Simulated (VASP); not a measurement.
Set up this calculation in VASP 6.6.1, as the native input.

| Quantity | Value |
| --- | --- |
| Task | relaxation of the atoms |
| Functional | r2SCAN |
| Potentials or basis | VASP PAW PBE potentials, release 64 (Cu, Pd) |
| Cutoff | 520 eV |
| k mesh | 11 × 11 × 11 |
| Occupations | fermi-dirac, width 0.1 eV |
| Spin | no spin polarisation |
| Dipole correction | no |
| Further INCAR settings | ALGO = Normal; EDIFF = 1e-06; IBRION = 2; EDIFFG = -0.01; NSW = 50 |

Crystal: CuPd.

```
Cu Pd
1.0
     2.94200    0.00000    0.00000
     0.00000    2.94200    0.00000
     0.00000    0.00000    2.94200
Cu Pd
1 1
Direct
  0.00000 0.00000 0.00000
  0.50000 0.50000 0.50000
```

One way to write it, as run:

POSCAR

```
CuPd
1.0
    2.9420010200      0.0000000000      0.0000000000
    0.0000000000      2.9420010200      0.0000000000
    0.0000000000      0.0000000000      2.9420010200
Cu Pd
1 1
Direct
    0.0000000000      0.0000000000      0.0000000000
    0.5000000000      0.5000000000      0.5000000000
```

INCAR.step1

```
PREC = Accurate
ENCUT = 520
ISMEAR = -1
SIGMA = 0.1
LREAL = F
LASPH = T
NELM = 80
GGA = PE
ALGO = Normal
EDIFF = 1E-4
LWAVE = T
LCHARG = F
```

INCAR.step2

```
PREC = Accurate
ENCUT = 520
EDIFF = 1E-6
ISMEAR = -1
SIGMA = 0.1
LREAL = F
LASPH = T
NELM = 80
ALGO = Normal
ISIF = 2
LWAVE = F
LCHARG = F
METAGGA = R2SCAN
LMIXTAU = T
IBRION = 2
NSW = 50
EDIFFG = -0.01
ISTART = 1
```

KPOINTS

```
Automatic mesh
0
Gamma
  11 11 11
```

Potentials or basis: VASP PAW PBE potentials, release 64 (Cu, Pd).

Launch:

```sh
$ cat potpaw_PBE.64/Cu/POTCAR potpaw_PBE.64/Pd/POTCAR > POTCAR
$ cp INCAR.step1 INCAR
$ mpirun -np 1 vasp_std > vasp.out
$ cp INCAR.step2 INCAR
$ mpirun -np 1 vasp_std > vasp.out
```

Results of the run:

The pressure after relaxing is 8.4 GPa and the band gap on the k mesh is zero (an odd number of electrons rules out a gap without spin polarisation).

Caveat: the relaxation stopped at its first step, so nothing moved; the PAW data sets were made with another functional, which shifts forces and pressure a little.

Run time: 77 s on 1 thread of Oxide Virtual Turin-like Processor, on a shared host, peak memory 0.13 GiB.
